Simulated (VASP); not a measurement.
# MnAs (P6_3/mmc) in VASP: single point with PBEsol

Aim: the single point of MnAs with PBEsol.

Program: VASP 6.6.1. These are calculated values, not measurements. Logs are shortened: lines on timing, memory, paths and dates and some standing lists are left out, and cuts for length are marked.

## (1) The cell of the first run

Symmetry: P6_3/mmc, No. 194, hexagonal system. The conventional cell has a = 3.710 Å, b = 3.710 Å, c = 5.691 Å, α = 90.00°, β = 90.00°, γ = 120.00°. Mn (site symmetry -3m) has 6 As at 2.57 Å and 2 Mn at 2.85 Å within 3.4 Å. Within 3.4 Å of As (site symmetry -6m2) lie 6 Mn at 2.57 Å.

## (2) Single point, PBEsol, collinear spin, ferrimagnetic start

Input file INCAR:

```
SYSTEM = MnAs
ALGO = Normal ; EDIFF = 1E-6
ENCUT = 520 ; GGA = PS
ISIF = 2 ; ISMEAR = -1
ISPIN = 2 ; KPAR = 4
LASPH = .TRUE. ; LCHARG = .FALSE.
LMAXMIX = 4 ; LORBIT = 11
LREAL = .FALSE. ; LWAVE = .FALSE.
MAGMOM = 3.5 3.5 3.5 -3.5 0 0 0 0 ; NBANDS = 50
NELM = 150 ; PREC = Accurate
SIGMA = 0.1
```

Input file KPOINTS:

```
k-points
0
G
  10 7 6
  0 0 0
```

Input file POSCAR:

```
MnAs
1.0
   -3.7100000000      0.0000000000      0.0000000000
    0.0000000000      0.0000000000     -5.6910000000
    0.0000000000     -6.4259084960      0.0000000000
Mn As
4 4
Direct
    0.5000000000      0.0000000000      0.5000000000
    0.0000000000      0.0000000000      0.0000000000
    0.5000000000      0.5000000000      0.5000000000
    0.0000000000      0.5000000000      0.0000000000
    0.5000000010      0.7500000000      0.1666666660
    0.0000000000      0.7500000000      0.6666666660
    0.0000000000      0.2500000000      0.3333333340
    0.4999999990      0.2500000000      0.8333333340
```

Potentials or basis: VASP PAW PBE potentials, release 64 (Mn_pv, As).

On the command line:

```sh
cat potpaw_PBE.64/Mn_pv/POTCAR potpaw_PBE.64/As/POTCAR > POTCAR
mpirun -np 4 vasp_std > vasp.out
```

OUTCAR:

```text
SYSTEM = MnAs
   EDIFF = 1E-6
   ENCUT = 520
   GGA = PS
   ISIF = 2
   ISMEAR = -1
   ISPIN = 2
   LASPH = .TRUE.
   LORBIT = 11
   LREAL = .FALSE.
   NELM = 150
   PREC = Accurate

 ion  position               nearest neighbor table
   1  0.500  0.000  0.500-   6 2.57   7 2.57   6 2.57   7 2.57   5 2.57   8 2.57   3 2.85   3 2.85

   2  0.000  0.000  0.000-   5 2.57   8 2.57   5 2.57   8 2.57   6 2.57   7 2.57   4 2.85   4 2.85

   3  0.500  0.500  0.500-   6 2.57   7 2.57   6 2.57   7 2.57   5 2.57   8 2.57   1 2.85   1 2.85

   4  0.000  0.500  0.000-   5 2.57   8 2.57   5 2.57   8 2.57   6 2.57   7 2.57   2 2.85   2 2.85

   5  0.500  0.750  0.167-   2 2.57   4 2.57   2 2.57   4 2.57   3 2.57   1 2.57
   6  0.000  0.750  0.667-   1 2.57   3 2.57   1 2.57   3 2.57   2 2.57   4 2.57
   7  0.000  0.250  0.333-   1 2.57   3 2.57   1 2.57   3 2.57   2 2.57   4 2.57
   8  0.500  0.250  0.833-   2 2.57   4 2.57   2 2.57   4 2.57   3 2.57   1 2.57

  LATTYP: Found a simple orthorhombic cell.
 ALAT       =     3.7100000000
 B/A-ratio  =     1.5339622642
 C/A-ratio  =     1.7320508075

  Lattice vectors:

 A1 = (  -3.7100000000,   0.0000000000,   0.0000000000)
 A2 = (   0.0000000000,   0.0000000000,  -5.6910000000)
 A3 = (   0.0000000000,  -6.4259084960,   0.0000000000)

Analysis of symmetry for initial positions (statically):
=====================================================================
 Subroutine PRICEL returns following result:

  LATTYP: Found a hexagonal cell.
 ALAT       =     3.7100000000
 C/A-ratio  =     1.5339622642

  Lattice vectors:

 A1 = (  -1.8550000000,  -3.2129542480,   0.0000000000)
 A2 = (  -1.8550000000,   3.2129542480,   0.0000000000)
 A3 = (   0.0000000000,   0.0000000000,  -5.6910000000)

   2 primitive cells build up your supercell.

 Routine SETGRP: Setting up the symmetry group for a
 simple orthorhombic supercell.

 Subroutine GETGRP returns: Found  8 space group operations
 (whereof  4 operations were pure point group operations)
 out of a pool of  8 trial point group operations.

The static configuration has the point symmetry C_2h.
 The point group associated with its full space group is D_2h.

Analysis of symmetry for dynamics (positions and initial velocities):
=====================================================================
 Subroutine PRICEL returns following result:

  LATTYP: Found a hexagonal cell.
 ALAT       =     3.7100000000
 C/A-ratio  =     1.5339622642

  Lattice vectors:

 A1 = (  -1.8550000000,  -3.2129542480,   0.0000000000)
 A2 = (  -1.8550000000,   3.2129542480,   0.0000000000)
 A3 = (   0.0000000000,   0.0000000000,  -5.6910000000)

   2 primitive cells build up your supercell.

 Routine SETGRP: Setting up the symmetry group for a
 simple orthorhombic supercell.

 Subroutine GETGRP returns: Found  8 space group operations
 (whereof  4 operations were pure point group operations)
 out of a pool of  8 trial point group operations.

The dynamic configuration has the point symmetry C_2h.
 The point group associated with its full space group is D_2h.

Analysis of structural, dynamic, and magnetic symmetry:
=====================================================================
 Subroutine PRICEL returns:
 Original cell was already a primitive cell.

 Routine SETGRP: Setting up the symmetry group for a
 simple orthorhombic supercell.

 Subroutine GETGRP returns: Found  4 space group operations
 (whereof  4 operations were pure point group operations)
 out of a pool of  8 trial point group operations.

The overall configuration has the point symmetry C_2h.

 Subroutine INISYM returns: Found  4 space group operations
 (whereof  4 operations are pure point group operations),
 and found     1 'primitive' translations

----------------------------------------------------------------------------------------
[... 66 lines left out ...]
  0.400000  0.000000  0.000000      2.000000
  0.500000  0.000000  0.000000      1.000000
[... 16 lines left out ...]
  0.400000  0.428571  0.000000      4.000000
  0.500000  0.428571  0.000000      2.000000
 [... further k-points ...]
   k-points           NKPTS =    132   k-points in BZ     NKDIM =    132   number of bands    NBANDS=     50
   number of dos      NEDOS =    301   number of ions     NIONS =      8
   total plane-waves  NPLWV =  56448
   dimension x,y,z NGX =    28 NGY =   42 NGZ =   48
   dimension x,y,z NGXF=    56 NGYF=   84 NGZF=   96
   ions per type =               4   4
   NGX,Y,Z   is equivalent  to a cutoff of  12.55, 12.27, 12.42 a.u.
   NGXF,Y,Z  is equivalent  to a cutoff of  25.09, 24.54, 24.84 a.u.
 SYSTEM =  MnAs
   PREC   = accura    normal or accurate (medium, high low for compatibility)
   ISTART =      0    job   : 0-new  1-cont  2-samecut
   ICHARG =      2    charge: 1-file 2-atom 10-const
   ISPIN  =      2    spin polarized calculation?
   LNONCOLLINEAR =      F non collinear calculations
   LSORBIT =      F    spin-orbit coupling
   LASPH  =      T    aspherical Exc in radial PAW
   ENCUT  =  520.0 eV  38.22 Ry    6.18 a.u.   6.90 10.58 11.95*2*pi/ulx,y,z
   NELM   =    150;   NELMIN=  2; NELMDL= -5     # of ELM steps
   EDIFF  = 0.1E-05   stopping-criterion for ELM
   LREAL  =      F    real-space projection
   EDIFFG = 0.1E-04   stopping-criterion for IOM
   NSW    =      0    number of steps for IOM
   IBRION =     -1    ionic relax: 0-MD 1-quasi-New 2-CG
   NFREE  =      0    steps in history (QN), initial steepest desc. (CG)
   ISIF   =      2    stress and relaxation
   ISYM   =      2    0-nonsym 1-usesym 2-fastsym
   POTIM  = 0.5000    time-step for ionic-motion
   TEBEG  =    0.0;   TEEND  =   0.0 temperature during run
   PSTRESS=    0.0 pullay stress
   NELECT =      72.0000    total number of electrons
   NUPDOWN=      -1.0000    fix difference up-down
   EMIN   =  10.00;   EMAX   =-10.00  energy-range for DOS
   EFERMI =   0.00;   METHOD = LEGACY
   ISMEAR =    -1;   SIGMA  =   0.10  broadening in eV -4-tet -1-fermi 0-gaus
   EFERMI_NEDOS =   21; number of points for ismear=-14 and -15
   IALGO  =     38    algorithm
   IMIX   =      4    mixing-type and parameters
     AMIX     =   0.40;   BMIX     =  1.00
     AMIX_MAG =   1.60;   BMIX_MAG =  1.00
  volume/ion in A,a.u.               =      16.96       114.45
  Fermi-wavevector in a.u.,A,eV,Ry     =   1.325419  2.504679 23.901852  1.756737
  Thomas-Fermi vector in A             =   2.454882
   LORBIT       =     11    0 simple, 1 ext, 2 COOP (PROOUT), +10 PAW based schemes
   GGA     = PS    functional components
   LHFCALC =     F    Hartree Fock is set to
   AEXX    =    0.0000 exact exchange contribution
   IVDW    =     0    specifies the selected vdW correction
   LEPSILON=     F    determine dielectric tensor
   LRPA    =     F    only Hartree local field effects (RPA)
 spin polarized calculation
  energy-cutoff  :      520.00
  volume of cell :      135.67
 maximum number of plane-waves:      3688
   NGX = 13   NGY = 21   NGZ = 23

 number of electron      72.0000107 magnetization       5.9207105

 Free energy of the ion-electron system (eV)
  ---------------------------------------------------
  ext. energy  EPLUGINS =         0.00000000
  ---------------------------------------------------
  free energy    TOTEN  =       -60.37121843 eV

  energy without entropy =      -60.17572536  energy(sigma->0) =      -60.27347190

 E-fermi :   6.5642     XC(G=0): -11.3063

 val. band max:        6.5637400115   @ k =   0.1000   0.2857   0.1667
 cond. band min:       6.5654937058   @ k =  -0.3000   0.4286  -0.3333
 fundamental gap:      0.0017536943
 Fermi energy:         6.5642132165

 spin component 1

 k-point     1 :       0.0000    0.0000    0.0000
  band No.  band energies     occupation
      1     -43.1072      1.00000
      2     -43.0677      1.00000
      3     -43.0498      1.00000
      4     -43.0069      1.00000
      5     -42.9511      1.00000
      6     -42.9480      1.00000
[... 1213 lines left out ...]
     47       9.6736      0.00000
     48       9.7971      0.00000

 [... further k-points ...]

 spin component 2

 k-point     1 :       0.0000    0.0000    0.0000
  band No.  band energies     occupation
      1     -42.9450      1.00000
      2     -42.9433      1.00000
      3     -42.8547      1.00000
      4     -39.8384      1.00000
      5     -39.8083      1.00000
      6     -39.8012      1.00000
[... 1213 lines left out ...]
     47      10.2191      0.00000
     48      10.2345      0.00000

 [... further k-points ...]

 [bands above 48 left out]

------------------------ aborting loop because EDIFF is reached ----------------------------------------

  FORCE on cell =-STRESS in cart. coord.  units (eV):
  Direction    XX          YY          ZZ          XY          YZ          ZX
  --------------------------------------------------------------------------------------
  -------------------------------------------------------------------------------------
  Total       -7.9541640     -7.8389249     -8.3288248      0.0000000      0.1865258      0.0000000
  in kB      -93.9308152    -92.5699557    -98.3551892      0.0000000      2.2026854      0.0000000
  external PRESSURE =     -94.9519867 kB  Pullay stress =       0.0000000 kB

 VOLUME and BASIS-vectors are now :
 -----------------------------------------------------------------------------
  energy-cutoff  :      520.00
  volume of cell :      135.67
      direct lattice vectors                 reciprocal lattice vectors
    -3.710000000  0.000000000  0.000000000    -0.269541779  0.000000000  0.000000000
     0.000000000  0.000000000 -5.691000000     0.000000000  0.000000000 -0.175716043
     0.000000000 -6.425908496  0.000000000     0.000000000 -0.155620019  0.000000000

 POSITION                                       TOTAL-FORCE (eV/Angst)
 -----------------------------------------------------------------------------------
     -1.85500     -3.21295      0.00000         0.000000      0.000000      0.000000
      0.00000      0.00000      0.00000         0.000000      0.000000      0.000000
     -1.85500     -3.21295     -2.84550         0.000000      0.000000      0.000000
      0.00000      0.00000     -2.84550         0.000000      0.000000      0.000000
     -1.85500     -1.07098     -4.26825         0.000000     -0.049159     -0.054864
      0.00000     -4.28394     -4.26825         0.000000     -0.008355     -0.038651
      0.00000     -2.14197     -1.42275         0.000000      0.008355      0.038651
     -1.85500     -5.35492     -1.42275         0.000000      0.049159      0.054864
 -----------------------------------------------------------------------------------
    total drift:                               -0.000000     -0.000000      0.000000

  FREE ENERGIE OF THE ION-ELECTRON SYSTEM (eV)
  ---------------------------------------------------
  free  energy   TOTEN  =       -60.3712184268 eV

  energy  without entropy=      -60.1757253637  energy(sigma->0) =      -60.27347190

 total charge

# of ion       s       p       d       tot
------------------------------------------
    1        0.277   6.242   5.072  11.591
    2        0.280   6.242   5.064  11.586
    3        0.279   6.241   5.064  11.584
    4        0.278   6.240   5.072  11.590
    5        1.220   1.505   0.051   2.777
    6        1.223   1.500   0.051   2.773
    7        1.223   1.500   0.051   2.773
    8        1.220   1.505   0.051   2.777
--------------------------------------------------
tot          5.998  30.975  20.477  57.450

 magnetization (x)

# of ion       s       p       d       tot
------------------------------------------
    1        0.028   0.026   2.905   2.960
    2        0.036   0.030   3.018   3.084
    3        0.020   0.017   3.063   3.099
    4       -0.023  -0.028  -3.016  -3.066
    5       -0.000  -0.057   0.002  -0.055
    6        0.004  -0.086   0.005  -0.078
    7        0.004  -0.086   0.005  -0.078
    8       -0.000  -0.057   0.002  -0.055
--------------------------------------------------
tot          0.067  -0.241   5.984   5.811
```

Run time: 4 min. Hardware: 4 MPI ranks of AMD EPYC 9R45 (Zen 5), shared host; peak memory 1.1 GiB.

What came out:

* Free energy: -60.3712 eV
* Pressure: -9.5 GPa
* Largest force: 0.074 eV/Å
* Net moment: 5.92 μB per cell
* Site moments: Mn +2.96, +3.08, +3.10, -3.07; As -0.06, -0.08 (each value once) μB
* Valence electrons inside the program's atomic spheres: Mn 11.59, 11.58 (each value once); As 2.78, 2.77 (each value once)

Forces on the atoms (eV/Å):
```
Mn   0.000  0.000  0.000
Mn   0.000  0.000  0.000
Mn   0.000  0.000  0.000
Mn   0.000  0.000  0.000
As   0.000 -0.049 -0.055
As   0.000 -0.008 -0.039
As   0.000  0.008  0.039
As   0.000  0.049  0.055
```

Stress tensor (GPa, compression positive):
```
-9.39  0.00  0.00
 0.00 -9.26  0.22
 0.00  0.22 -9.84
```

Caveat: the cell stands under tension; the PAW data sets were made with another functional, which shifts forces and pressure a little.
